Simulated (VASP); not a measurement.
# MgAu3 (I4/mmm) in VASP: single point with PBEsol

Aim: the single point of MgAu3 with PBEsol.

Program: VASP 6.6.1. These are calculated values, not measurements. Logs are shortened: lines on timing, memory, paths and dates and some standing lists are left out, and cuts for length are marked.

## 1. The cell of the first run

The structure is tetragonal, space group I4/mmm (No. 139). Conventional cell: a = 4.082 Å, b = 4.082 Å, c = 8.320 Å, α = 90.00°, β = 90.00°, γ = 90.00°. Mg (site symmetry 4/mmm) has 12 Au at 2.89 to 2.91 Å within 3.8 Å. Au (site symmetry 4/mmm) has 4 Mg at 2.89 Å and 8 Au at 2.91 Å within 3.8 Å. Within 3.8 Å of Au (site symmetry -4m2) lie 8 Au at 2.89 to 2.91 Å and 4 Mg at 2.91 Å.

## 2. Single point, PBEsol

INCAR

```
SYSTEM = MgAu3
PREC = Accurate ; ENCUT = 520
EDIFF = 1E-7 ; ISMEAR = -1
SIGMA = 0.1 ; LREAL = .False.
LASPH = .True. ; NELM = 100
ALGO = Normal ; ISIF = 2
LWAVE = .False. ; LCHARG = .True.
GGA = PS ; LELF = .True.
LVHAR = .True. ; ISYM = 0
NBANDS = 26
```

KPOINTS

```
Automatic mesh
0
Gamma
  7 7 9
  0 0 0
```

POSCAR

```
MgAu3
1.0
   -2.0410379400      2.0410379400      4.1600965500
    2.0410379400     -2.0410379400      4.1600965500
    2.0410379400      2.0410379400     -4.1600965500
Mg Au
1 3
Direct
    0.0000000000      0.0000000000      0.0000000000
    0.5000000000      0.5000000000      0.0000000000
    0.7499999994      0.2499999994      0.5000000000
    0.2499999994      0.7499999994      0.5000000000
```

Potentials or basis: VASP PAW PBE potentials, release 64 (Mg, Au).

Run with:

```
$ cat potpaw_PBE.64/Mg/POTCAR potpaw_PBE.64/Au/POTCAR > POTCAR
$ mpirun -np 1 vasp_std > vasp.out
```

OUTCAR:

```text
SYSTEM = MgAu3
   PREC = Accurate
   ENCUT = 520
   EDIFF = 1E-7
   ISMEAR = -1
   LREAL = .False.
   LASPH = .True.
   NELM = 100
   ISIF = 2
   GGA = PS
   ISYM = 0

 ion  position               nearest neighbor table
   1  0.000  0.000  0.000-   2 2.89   2 2.89   2 2.89   2 2.89   4 2.91   4 2.91   3 2.91   3 2.91
                             3 2.91   4 2.91   4 2.91   3 2.91
   2  0.500  0.500  0.000-   1 2.89   1 2.89   1 2.89   1 2.89   4 2.91   3 2.91   4 2.91   3 2.91
                             4 2.91   4 2.91   3 2.91   3 2.91
   3  0.750  0.250  0.500-   4 2.89   4 2.89   4 2.89   4 2.89   2 2.91   2 2.91   1 2.91   1 2.91
                             2 2.91   1 2.91   2 2.91   1 2.91
   4  0.250  0.750  0.500-   3 2.89   3 2.89   3 2.89   3 2.89   1 2.91   2 2.91   2 2.91   1 2.91
                             1 2.91   1 2.91   2 2.91   2 2.91

IMPORTANT INFORMATION: All symmetrisations will be switched off!
NOSYMM: (Re-)initialisation of all symmetry stuff for point group C_1.

----------------------------------------------------------------------------------------

                                     Primitive cell

  volume of cell :      69.3211

  direct lattice vectors                    reciprocal lattice vectors
    -2.041037940  2.041037940  4.160096550     0.000000000  0.244973398  0.120189518
     2.041037940 -2.041037940  4.160096550     0.244973398  0.000000000  0.120189518
     2.041037940  2.041037940 -4.160096550     0.244973398  0.244973398  0.000000000

  length of vectors
     5.063405480  5.063405480  5.063405480     0.272868991  0.272868991  0.346444702

  position of ions in fractional coordinates (direct lattice)
     0.000000000  0.000000000  0.000000000
     0.500000000  0.500000000  0.000000000
     0.749999999  0.249999999  0.500000000
     0.249999999  0.749999999  0.500000000

  ion indices of the primitive-cell ions
   primitive index   ion index
                 1           1
                 2           2
                 3           3
                 4           4

----------------------------------------------------------------------------------------

 KPOINTS: Automatic mesh

Automatic generation of k-mesh.
 Grid dimensions read from file:
 generate k-points for:    7    7    9

 Generating k-lattice:

  Cartesian coordinates                     Fractional coordinates (reciprocal lattice)
     0.000000000  0.034996200  0.017169931     0.142857143  0.000000000  0.000000000
     0.034996200  0.000000000  0.017169931     0.000000000  0.142857143  0.000000000
     0.027219266  0.027219266  0.000000000     0.000000000  0.000000000  0.111111111

  Length of vectors
     0.038981284  0.038981284  0.038493856

  Shift w.r.t. Gamma in fractional coordinates (k-lattice)
     0.000000000  0.000000000  0.000000000

 -----------------------------------------------------------------------------
|                                                                             |
|           W    W    AA    RRRRR   N    N  II  N    N   GGGG   !!!           |
|           W    W   A  A   R    R  NN   N  II  NN   N  G    G  !!!           |
|           W    W  A    A  R    R  N N  N  II  N N  N  G       !!!           |
|           W WW W  AAAAAA  RRRRR   N  N N  II  N  N N  G  GGG   !            |
|           WW  WW  A    A  R   R   N   NN  II  N   NN  G    G                |
|           W    W  A    A  R    R  N    N  II  N    N   GGGG   !!!           |
|                                                                             |
|     Your reciprocal lattice and k-lattice belong to different lattice       |
|     classes:                                                                |
|                                                                             |
|        The reciprocal lattice is body-centered tetragonal,                  |
|        whereas your k-lattice is base-centered monoclinic.                  |
|                                                                             |
|     Results are often still useful ...                                      |
|                                                                             |
 -----------------------------------------------------------------------------

 WARNING: IBZKPT: internal override: KBLOWUP is changed to .FALSE.
      ... skipping the blow-up phase ...

 Subroutine IBZKPT returns following result:
 ===========================================

 Found    221 irreducible k-points:

 Following reciprocal coordinates:
            Coordinates               Weight
  0.000000  0.000000  0.000000      1.000000
  0.142857  0.000000  0.000000      2.000000
  0.285714  0.000000  0.000000      2.000000
  0.428571  0.000000  0.000000      2.000000
  0.000000  0.142857  0.000000      2.000000
  0.142857  0.142857  0.000000      2.000000
[... 16 lines left out ...]
 -0.428571  0.428571  0.000000      2.000000
 -0.285714  0.428571 -0.000000      2.000000
 [... further k-points ...]
   k-points           NKPTS =    221   k-points in BZ     NKDIM =    221   number of bands    NBANDS=     26
   number of dos      NEDOS =    301   number of ions     NIONS =      4
   total plane-waves  NPLWV =  64000
   dimension x,y,z NGX =    40 NGY =   40 NGZ =   40
   dimension x,y,z NGXF=    80 NGYF=   80 NGZF=   80
   ions per type =               1   3
   NGX,Y,Z   is equivalent  to a cutoff of  13.13, 13.13, 13.13 a.u.
   NGXF,Y,Z  is equivalent  to a cutoff of  26.27, 26.27, 26.27 a.u.
 SYSTEM =  MgAu3
   PREC   = accura    normal or accurate (medium, high low for compatibility)
   ISTART =      0    job   : 0-new  1-cont  2-samecut
   ICHARG =      2    charge: 1-file 2-atom 10-const
   ISPIN  =      1    spin polarized calculation?
   LNONCOLLINEAR =      F non collinear calculations
   LSORBIT =      F    spin-orbit coupling
   LASPH  =      T    aspherical Exc in radial PAW
   ENCUT  =  520.0 eV  38.22 Ry    6.18 a.u.   9.41  9.41  9.41*2*pi/ulx,y,z
   NELM   =    100;   NELMIN=  2; NELMDL= -5     # of ELM steps
   EDIFF  = 0.1E-06   stopping-criterion for ELM
   LREAL  =      F    real-space projection
   EDIFFG = 0.1E-05   stopping-criterion for IOM
   NSW    =      0    number of steps for IOM
   IBRION =     -1    ionic relax: 0-MD 1-quasi-New 2-CG
   NFREE  =      0    steps in history (QN), initial steepest desc. (CG)
   ISIF   =      2    stress and relaxation
   ISYM   =      0    0-nonsym 1-usesym 2-fastsym
   POTIM  = 0.5000    time-step for ionic-motion
   TEBEG  =    0.0;   TEEND  =   0.0 temperature during run
   PSTRESS=    0.0 pullay stress
   NELECT =      35.0000    total number of electrons
   NUPDOWN=      -1.0000    fix difference up-down
   EMIN   =  10.00;   EMAX   =-10.00  energy-range for DOS
   EFERMI =   0.00;   METHOD = LEGACY
   ISMEAR =    -1;   SIGMA  =   0.10  broadening in eV -4-tet -1-fermi 0-gaus
   EFERMI_NEDOS =   21; number of points for ismear=-14 and -15
   IALGO  =     38    algorithm
   IMIX   =      4    mixing-type and parameters
     AMIX     =   0.40;   BMIX     =  1.00
     AMIX_MAG =   1.60;   BMIX_MAG =  1.00
  volume/ion in A,a.u.               =      17.33       116.95
  Fermi-wavevector in a.u.,A,eV,Ry     =   1.303594  2.463435 23.121157  1.699357
  Thomas-Fermi vector in A             =   2.434586
   LORBIT       =      0    0 simple, 1 ext, 2 COOP (PROOUT), +10 PAW based schemes
   GGA     = PS    functional components
   LHFCALC =     F    Hartree Fock is set to
   AEXX    =    0.0000 exact exchange contribution
   IVDW    =     0    specifies the selected vdW correction
   LEPSILON=     F    determine dielectric tensor
   LRPA    =     F    only Hartree local field effects (RPA)
 non-spin polarized calculation
  energy-cutoff  :      520.00
  volume of cell :       69.32
 maximum number of plane-waves:      1893
 NGX is ok and might be reduce to    40
   NGX = 19   NGY = 19   NGZ = 19

 number of electron      35.0000004 magnetization

 Free energy of the ion-electron system (eV)
  ---------------------------------------------------
  ext. energy  EPLUGINS =         0.00000000
  ---------------------------------------------------
  free energy    TOTEN  =       -15.14787443 eV

  energy without entropy =      -15.10764144  energy(sigma->0) =      -15.12775794

 E-fermi :   7.9241     XC(G=0): -11.9461

 val. band max:        7.9164569065   @ k =   0.2857   0.2857   0.4444
 cond. band min:       7.9440301019   @ k =   0.2857   0.1429   0.2222
 fundamental gap:      0.0275731953
 Fermi energy:         7.9241313394

 k-point     1 :       0.0000    0.0000    0.0000
  band No.  band energies     occupation
      1      -1.6095      2.00000
      2       1.3689      2.00000
      3       1.6199      2.00000
      4       1.7656      2.00000
      5       2.5486      2.00000
      6       2.5522      2.00000
[... 18 lines left out ...]
     25      14.1569      0.00000
     26      16.7679      0.00000

 k-point     2 :       0.1429    0.0000    0.0000
  band No.  band energies     occupation
      1      -1.3355      2.00000
      2       1.4819      2.00000
      3       1.7305      2.00000
      4       1.8911      2.00000
      5       2.3681      2.00000
      6       2.4200      2.00000
[... 18 lines left out ...]
     25      16.0815      0.00000
     26      17.0799      0.00000

 k-point     3 :       0.2857    0.0000    0.0000
  band No.  band energies     occupation
      1      -0.5607      2.00000
      2       1.7599      2.00000
      3       2.0437      2.00000
      4       2.0850      2.00000
      5       2.2607      2.00000
      6       2.3111      2.00000
[... 572 lines left out ...]
 k-point    23 :      -0.4286    0.4286    0.0000
  band No.  band energies     occupation
      1       1.0716      2.00000
      2       1.2854      2.00000
      3       1.4004      2.00000
      4       2.4487      2.00000
      5       2.4846      2.00000
      6       2.7773      2.00000
[... 18 lines left out ...]
     25      17.7710      0.00000
     26      20.9187      0.00000

 k-point    24 :      -0.2857    0.4286   -0.0000
  band No.  band energies     occupation
      1       0.7845      2.00000
      2       1.3848      2.00000
      3       1.5887      2.00000
      4       2.2661      2.00000
      5       2.5203      2.00000
      6       2.6793      2.00000
[... 18 lines left out ...]
     25      19.0101      0.00000
     26      19.6088      0.00000

 [... further k-points ...]

------------------------ aborting loop because EDIFF is reached ----------------------------------------

  FORCE on cell =-STRESS in cart. coord.  units (eV):
  Direction    XX          YY          ZZ          XY          YZ          ZX
  --------------------------------------------------------------------------------------
  -------------------------------------------------------------------------------------
  Total       -1.3336319     -1.3336313     -1.5929922      0.1138073      0.0173547      0.0173553
  in kB      -30.8234322    -30.8234189    -36.8178703      2.6303598      0.4011094      0.4011221
  external PRESSURE =     -32.8215738 kB  Pullay stress =       0.0000000 kB

 VOLUME and BASIS-vectors are now :
 -----------------------------------------------------------------------------
  energy-cutoff  :      520.00
  volume of cell :       69.32
      direct lattice vectors                 reciprocal lattice vectors
    -2.041037940  2.041037940  4.160096550     0.000000000  0.244973398  0.120189518
     2.041037940 -2.041037940  4.160096550     0.244973398  0.000000000  0.120189518
     2.041037940  2.041037940 -4.160096550     0.244973398  0.244973398  0.000000000

 POSITION                                       TOTAL-FORCE (eV/Angst)
 -----------------------------------------------------------------------------------
      0.00000      0.00000      0.00000         0.000000      0.000000     -0.000000
      0.00000      0.00000      4.16010        -0.000000     -0.000000      0.000000
      0.00000      2.04104      2.08005        -0.000033      0.000034     -0.000000
      2.04104      0.00000      2.08005         0.000034     -0.000033      0.000000
 -----------------------------------------------------------------------------------
    total drift:                               -0.000000     -0.000000      0.000000

  FREE ENERGIE OF THE ION-ELECTRON SYSTEM (eV)
  ---------------------------------------------------
  free  energy   TOTEN  =       -15.1478744312 eV

  energy  without entropy=      -15.1076414446  energy(sigma->0) =      -15.12775794
```

Run time: 13 min. Hardware: 1 thread of Intel Xeon 8481C, shared host; peak memory 0.5 GiB.

What came out:

| Item | Value |
| --- | --- |
| Free energy | -15.1479 eV |
| Pressure | -3.3 GPa |
| Band gap on the k mesh | zero (an odd number of electrons rules out a gap without spin polarisation) |

Levels at points of the mesh, in eV from the Fermi level:
```
           k point  band 16  band 17  band 18  band 19  band 20  band 21
(0.00, 0.00, 0.00)    -1.87     0.37     3.33     4.49     4.49     4.57
```

Caveat: the cell stands under tension; the PAW data sets were made with another functional, which shifts forces and pressure a little; spin-orbit coupling is left out, which moves the levels of the heavy elements.

The gap in the log of VASP goes by the Fermi energy; the results here count the filled bands.